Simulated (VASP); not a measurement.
# EuHg2 (P6/mmm) in VASP: further runs

Runs on EuHg2. Level: LDA. Tasks: single point.

Everything below comes from runs of VASP 6.6.1. Logs are shortened: lines on timing, memory, paths and dates and some standing lists are left out, and cuts for length are marked.

## Step 1: The cell of the first run

The structure is hexagonal, space group P6/mmm (No. 191). The conventional cell has a = 4.970 Å, b = 4.970 Å, c = 3.705 Å, α = 90.00°, β = 90.00°, γ = 120.00°. Within 4.5 Å of Eu (site symmetry 6/mmm) lie 12 Hg at 3.42 Å and 2 Eu at 3.71 Å. Hg (site symmetry -6m2) has 5 Hg at 2.87 to 3.71 Å and 6 Eu at 3.42 Å within 3.8 Å.

## Step 2: Single point, LDA, collinear spin, ferromagnetic start

File INCAR:

```
SYSTEM = EuHg2
  PREC = Accurate
  ENCUT = 520
  EDIFF = 1E-6
  ISMEAR = -1
  SIGMA = 0.05
  LREAL = .False.
  LASPH = .True.
  NELM = 150
  ALGO = Normal
  ISIF = 2
  LWAVE = .False.
  LCHARG = .False.
  ISPIN = 2
  MAGMOM = 8.72 0 0
  LORBIT = 11
  NUPDOWN = 8.72
  LMAXMIX = 6
  GGA = CA
  NBANDS = 32
```

File KPOINTS:

```
Automatic mesh
0
Gamma
  6 6 7
  0 0 0
```

File POSCAR:

```
EuHg2
1.0
    4.9700000000      0.0000000000      0.0000000000
   -2.4850000000      4.3041462568      0.0000000000
    0.0000000000      0.0000000000      3.7050000000
Eu Hg
1 2
Direct
    0.0000000000      0.0000000000      0.0000000000
    0.3333333333      0.6666666667      0.5000000000
    0.6666666667      0.3333333333      0.5000000000
```

Potentials or basis: VASP PAW PBE potentials, release 64 (Eu, Hg).

Run with:

```sh
> cat potpaw_PBE.64/Eu/POTCAR potpaw_PBE.64/Hg/POTCAR > POTCAR
> mpirun -np 1 vasp_std > vasp.out
```

OUTCAR:

```text
SYSTEM = EuHg2
   PREC = Accurate
   ENCUT = 520
   EDIFF = 1E-6
   ISMEAR = -1
   LREAL = .False.
   LASPH = .True.
   NELM = 150
   ISIF = 2
   ISPIN = 2
   LORBIT = 11
   NUPDOWN = 8.72
   GGA = CA

 ion  position               nearest neighbor table
   1  0.000  0.000  0.000-   2 3.42   3 3.42   2 3.42   3 3.42   2 3.42   2 3.42   3 3.42   3 3.42
                             3 3.42   3 3.42   2 3.42   2 3.42
   2  0.333  0.667  0.500-   3 2.87   3 2.87   3 2.87   1 3.42   1 3.42   1 3.42   1 3.42   1 3.42
                             1 3.42
   3  0.667  0.333  0.500-   2 2.87   2 2.87   2 2.87   1 3.42   1 3.42   1 3.42   1 3.42   1 3.42
                             1 3.42

  LATTYP: Found a hexagonal cell.
 ALAT       =     4.9700000000
 C/A-ratio  =     0.7454728370

  Lattice vectors:

 A1 = (   4.9700000000,   0.0000000000,   0.0000000000)
 A2 = (  -2.4850000000,   4.3041462568,   0.0000000000)
 A3 = (   0.0000000000,   0.0000000000,   3.7050000000)

Analysis of symmetry for initial positions (statically):
=====================================================================
 Subroutine PRICEL returns:
 Original cell was already a primitive cell.

 Routine SETGRP: Setting up the symmetry group for a
 hexagonal supercell.

 Subroutine GETGRP returns: Found 24 space group operations
 (whereof 24 operations were pure point group operations)
 out of a pool of 24 trial point group operations.

The static configuration has the point symmetry D_6h.

Analysis of symmetry for dynamics (positions and initial velocities):
=====================================================================
 Subroutine PRICEL returns:
 Original cell was already a primitive cell.

 Routine SETGRP: Setting up the symmetry group for a
 hexagonal supercell.

 Subroutine GETGRP returns: Found 24 space group operations
 (whereof 24 operations were pure point group operations)
 out of a pool of 24 trial point group operations.

The dynamic configuration has the point symmetry D_6h.

Analysis of structural, dynamic, and magnetic symmetry:
=====================================================================
 Subroutine PRICEL returns:
 Original cell was already a primitive cell.

 Routine SETGRP: Setting up the symmetry group for a
 hexagonal supercell.

 Subroutine GETGRP returns: Found 24 space group operations
 (whereof 24 operations were pure point group operations)
 out of a pool of 24 trial point group operations.

The overall configuration has the point symmetry D_6h.

 Subroutine INISYM returns: Found 24 space group operations
 (whereof 24 operations are pure point group operations),
[... 126 lines left out ...]
   IVDW    =     0    specifies the selected vdW correction
   LEPSILON=     F    determine dielectric tensor
   LRPA    =     F    only Hartree local field effects (RPA)
 spin polarized calculation
  energy-cutoff  :      520.00
  volume of cell :       79.26
 maximum number of plane-waves:      2168
 NGX is ok and might be reduce to    40
   NGX = 19   NGY = 19   NGZ = 13

 number of electron      41.0000002 magnetization       8.7199998

 Free energy of the ion-electron system (eV)
  ---------------------------------------------------
  ext. energy  EPLUGINS =         0.00000000
  ---------------------------------------------------
  free energy    TOTEN  =       -14.49183860 eV

  energy without entropy =      -14.47462254  energy(sigma->0) =      -14.48323057

 E-fermi :   1.8261     XC(G=0): -10.7649

 val. band max:        3.5436062066   @ k =   0.3333   0.0000   0.4286
 cond. band min:       1.9478758163   @ k =   0.3333   0.3333   0.2857
 fundamental gap:     -1.5957303904
 Fermi energy:         3.5718049030

 spin component 1

 k-point     1 :       0.0000    0.0000    0.0000
  band No.  band energies     occupation
      1     -37.9288      1.00000
      2     -16.9420      1.00000
      3     -16.9420      1.00000
      4     -16.7423      1.00000
      5      -5.9986      1.00000
      6      -4.9563      1.00000
[... 829 lines left out ...]
     31       8.7641      0.00000
     32       9.5444      0.00000

 [... further k-points ...]

 spin component 2

 k-point     1 :       0.0000    0.0000    0.0000
  band No.  band energies     occupation
      1     -34.9973      1.00000
      2     -14.7006      1.00000
      3     -14.7006      1.00000
      4     -14.4196      1.00000
      5      -5.6224      1.00000
      6      -4.7357      1.00000
[... 829 lines left out ...]
     31       9.7911      0.00000
     32      10.6187      0.00000

 [... further k-points ...]

------------------------ aborting loop because EDIFF is reached ----------------------------------------

  FORCE on cell =-STRESS in cart. coord.  units (eV):
  Direction    XX          YY          ZZ          XY          YZ          ZX
  --------------------------------------------------------------------------------------
  -------------------------------------------------------------------------------------
  Total       -1.0078173     -1.0078173     -1.1808061      0.0000000     -0.0000000      0.0000000
  in kB      -20.3732710    -20.3732710    -23.8702822      0.0000000     -0.0000000      0.0000000
  external PRESSURE =     -21.5389414 kB  Pullay stress =       0.0000000 kB

 VOLUME and BASIS-vectors are now :
 -----------------------------------------------------------------------------
  energy-cutoff  :      520.00
  volume of cell :       79.26
      direct lattice vectors                 reciprocal lattice vectors
     4.970000000  0.000000000  0.000000000     0.201207243  0.116167056  0.000000000
    -2.485000000  4.304146257  0.000000000     0.000000000  0.232334112  0.000000000
     0.000000000  0.000000000  3.705000000     0.000000000  0.000000000  0.269905533

 POSITION                                       TOTAL-FORCE (eV/Angst)
 -----------------------------------------------------------------------------------
      0.00000      0.00000      0.00000         0.000000      0.000000      0.000000
     -0.00000      2.86943      1.85250         0.000000      0.000000      0.000000
      2.48500      1.43472      1.85250        -0.000000     -0.000000      0.000000
 -----------------------------------------------------------------------------------
    total drift:                                0.000000     -0.000000      0.000000

  FREE ENERGIE OF THE ION-ELECTRON SYSTEM (eV)
  ---------------------------------------------------
  free  energy   TOTEN  =       -14.4918386002 eV

  energy  without entropy=      -14.4746225440  energy(sigma->0) =      -14.48323057

 total charge

# of ion       s       p       d       f       tot
--------------------------------------------------
    1        2.032   5.676   0.357   6.678  14.742
    2        0.875   0.387   9.280   0.000  10.542
    3        0.875   0.387   9.280   0.000  10.542
--------------------------------------------------
tot          3.782   6.449  18.918   6.678  35.827

 magnetization (x)

# of ion       s       p       d       f       tot
--------------------------------------------------
    1        0.010  -0.053   0.255   6.666   6.878
    2        0.005   0.186   0.024   0.000   0.215
    3        0.005   0.186   0.024   0.000   0.215
--------------------------------------------------
tot          0.021   0.319   0.302   6.666   7.308
```

It took 75 s on 1 thread of Intel Xeon 6975P-C (Granite Rapids), shared host; peak memory 0.27 GiB.

What came out:

| Property | Result |
| --- | --- |
| Free energy | -14.4918 eV |
| Pressure | -2.2 GPa |
| Net moment | 8.72 μB per cell |
| Site moments | Eu +6.88; Hg +0.21 μB |
| Valence electrons inside the program's atomic spheres | Eu 14.74; Hg 10.54 |

Stress tensor (GPa, compression positive):
```
-2.04  0.00  0.00
 0.00 -2.04  0.00
 0.00  0.00 -2.39
```

Caveat: the PAW data sets were made with another functional, which shifts forces and pressure a little; spin-orbit coupling is left out, which moves the levels of the heavy elements; the total moment is fixed, so each spin has its own Fermi level and the state may be an excited one; semilocal functionals describe open f shells poorly, which spoils levels, moments and volumes.

## Step 3: Single point, LDA, collinear spin, ferromagnetic start

File INCAR:

```
PREC     = Accurate       # precision mode
ENCUT    = 520            # plane-wave cutoff, eV
EDIFF    = 1E-7           # SCF threshold, eV
ISMEAR   = -1             # smearing method
SIGMA    = 0.05           # smearing width, eV
LREAL    = False          # projectors in reciprocal space
LASPH    = True           # aspherical terms in the spheres
NELM     = 150            # most SCF steps
ALGO     = Normal         # electronic algorithm
ISIF     = 2              # what is computed and relaxed
LWAVE    = False          # write WAVECAR
LCHARG   = False          # write CHGCAR
ISPIN    = 2              # spin polarisation
MAGMOM   = 8.72 0 0       # initial moments
LORBIT   = 11             # projections on sites
NUPDOWN  = 8.72           # fixed moment
LMAXMIX  = 6              # l up to which the mixer works
GGA      = CA             # functional
NBANDS   = 32             # bands
```

File KPOINTS:

```
regular mesh
0
Gamma
  6 6 7
```

POSCAR is that of step 2.

Potentials or basis: VASP PAW PBE potentials, release 64 (Eu, Hg).

Run with:

```sh
> cat potpaw_PBE.64/Eu/POTCAR potpaw_PBE.64/Hg/POTCAR > POTCAR
> mpirun -np 1 vasp_std > vasp.out
```

It took 78 s on 1 thread of Intel Xeon 6975P-C (Granite Rapids), shared host; peak memory 0.26 GiB.

Results (log left out):

```yaml
Free_energy: -14.4918 eV
Pressure: -2.2 GPa
Net_moment: 8.72 μB per cell
Site_moments: Eu +6.88; Hg +0.21 μB
Valence_electrons_inside_the_program's_atomic_spheres: Eu 14.74; Hg 10.54
```

Stress tensor (GPa, compression positive):
```
-2.06  0.00  0.00
 0.00 -2.06  0.00
 0.00  0.00 -2.41
```

Caveat: the PAW data sets were made with another functional, which shifts forces and pressure a little; spin-orbit coupling is left out, which moves the levels of the heavy elements; the total moment is fixed, so each spin has its own Fermi level and the state may be an excited one; semilocal functionals describe open f shells poorly, which spoils levels, moments and volumes.

## Step 4: Single point, LDA, collinear spin, ferromagnetic start

File INCAR:

```
ALGO = Normal
EDIFF = 1E-7
ENCUT = 520
GGA = CA
ISIF = 2
ISMEAR = -1
ISPIN = 2
LASPH = True
LCHARG = False
LMAXMIX = 6
LORBIT = 11
LREAL = False
LWAVE = False
MAGMOM = 10.47 0 0
NBANDS = 32
NELM = 150
NUPDOWN = 10.47
PREC = Accurate
SIGMA = 0.05
```

File KPOINTS:

```
k-points
0
Gamma
  6 6 7
```

POSCAR is that of step 3.

Run with:

```sh
> cat potpaw_PBE.64/Eu/POTCAR potpaw_PBE.64/Hg/POTCAR > POTCAR
> mpirun -np 1 vasp_std > vasp.out
```

Wall time 77 s (1 thread of Intel Xeon 6975P-C (Granite Rapids), shared host); peak memory 0.27 GiB.

Results (log left out):

* Free energy: -11.3296 eV
* Pressure: 1.0 GPa
* Net moment: 10.47 μB per cell
* Site moments: Eu +7.10; Hg +0.53 μB
* Valence electrons inside the program's atomic spheres: Eu 14.85; Hg 10.50

Stress tensor (GPa, compression positive):
```
0.70 0.00 0.00
0.00 0.70 0.00
0.00 0.00 1.63
```

Caveat: the PAW data sets were made with another functional, which shifts forces and pressure a little; spin-orbit coupling is left out, which moves the levels of the heavy elements; the total moment is fixed, so each spin has its own Fermi level and the state may be an excited one; semilocal functionals describe open f shells poorly, which spoils levels, moments and volumes.

## Step 5: Single point, LDA, collinear spin, ferromagnetic start

File INCAR:

```
ALGO = Normal
EDIFF = 1E-6
ENCUT = 550
GGA = CA
GGA_COMPAT = False
ISIF = 2
ISMEAR = -1
ISPIN = 2
LASPH = True
LCHARG = False
LMAXMIX = 6
LORBIT = 11
LREAL = False
LWAVE = False
MAGMOM = 7.68 0 0
NBANDS = 40
NELM = 200
NUPDOWN = 7.68
PREC = Accurate
SIGMA = 0.05
```

KPOINTS is that of step 4.

POSCAR is that of step 4.

Potentials or basis: VASP PAW PBE potentials, release 64 (Eu, Hg_sv_GW).

Run with:

```sh
> cat potpaw_PBE.64/Eu/POTCAR potpaw_PBE.64/Hg_sv_GW/POTCAR > POTCAR
> mpirun -np 1 vasp_std > vasp.out
```

Run time: 4.8 min. Hardware: 1 thread of AMD EPYC 7R43 (Zen 3), shared host; peak memory 0.27 GiB.

The run converged. Its results:

| Property | Result |
| --- | --- |
| Free energy | -15.0937 eV |
| Pressure | -3.7 GPa |
| Net moment | 7.68 μB per cell |
| Site moments | Eu +6.71; Hg +0.10 μB |
| Valence electrons inside the program's atomic spheres | Eu 14.68; Hg 17.86 |

Stress tensor (GPa, compression positive):
```
-3.76  0.00  0.00
 0.00 -3.76  0.00
 0.00  0.00 -3.52
```

Caveat: the cell stands under tension; the PAW data sets were made with another functional, which shifts forces and pressure a little; spin-orbit coupling is left out, which moves the levels of the heavy elements; the total moment is fixed, so each spin has its own Fermi level and the state may be an excited one; semilocal functionals describe open f shells poorly, which spoils levels, moments and volumes.

## Step 6: The runs side by side

| potentials or basis | fixed moment (μB) | cutoff (eV) | pressure (GPa) | moment (μB) |
| --- | --- | --- | --- | --- |
| VASP PAW PBE potentials, release 64 (Eu, Hg) | 8.72 | 520 | -2.2 | 8.72 |
| VASP PAW PBE potentials, release 64 (Eu, Hg) | 10.47 | 520 | 1.0 | 10.47 |
| VASP PAW PBE potentials, release 64 (Eu, Hg_sv_GW) | 7.68 | 550 | -3.7 | 7.68 |

Alike in all rows: task single point; level LDA; spin collinear, ferromagnetic start; cell as given; k mesh 6 × 6 × 7; smearing fermi-dirac 0.05 eV.

Caveats: the PAW data sets were made with another functional, which shifts forces and pressure a little; spin-orbit coupling is left out, which moves the levels of the heavy elements; the total moment is fixed, so each spin has its own Fermi level and the state may be an excited one; semilocal functionals describe open f shells poorly, which spoils levels, moments and volumes; the cell stands under tension (at least some runs).

Total energies depend on the potentials used, so only differences within one code and one set of settings carry meaning.
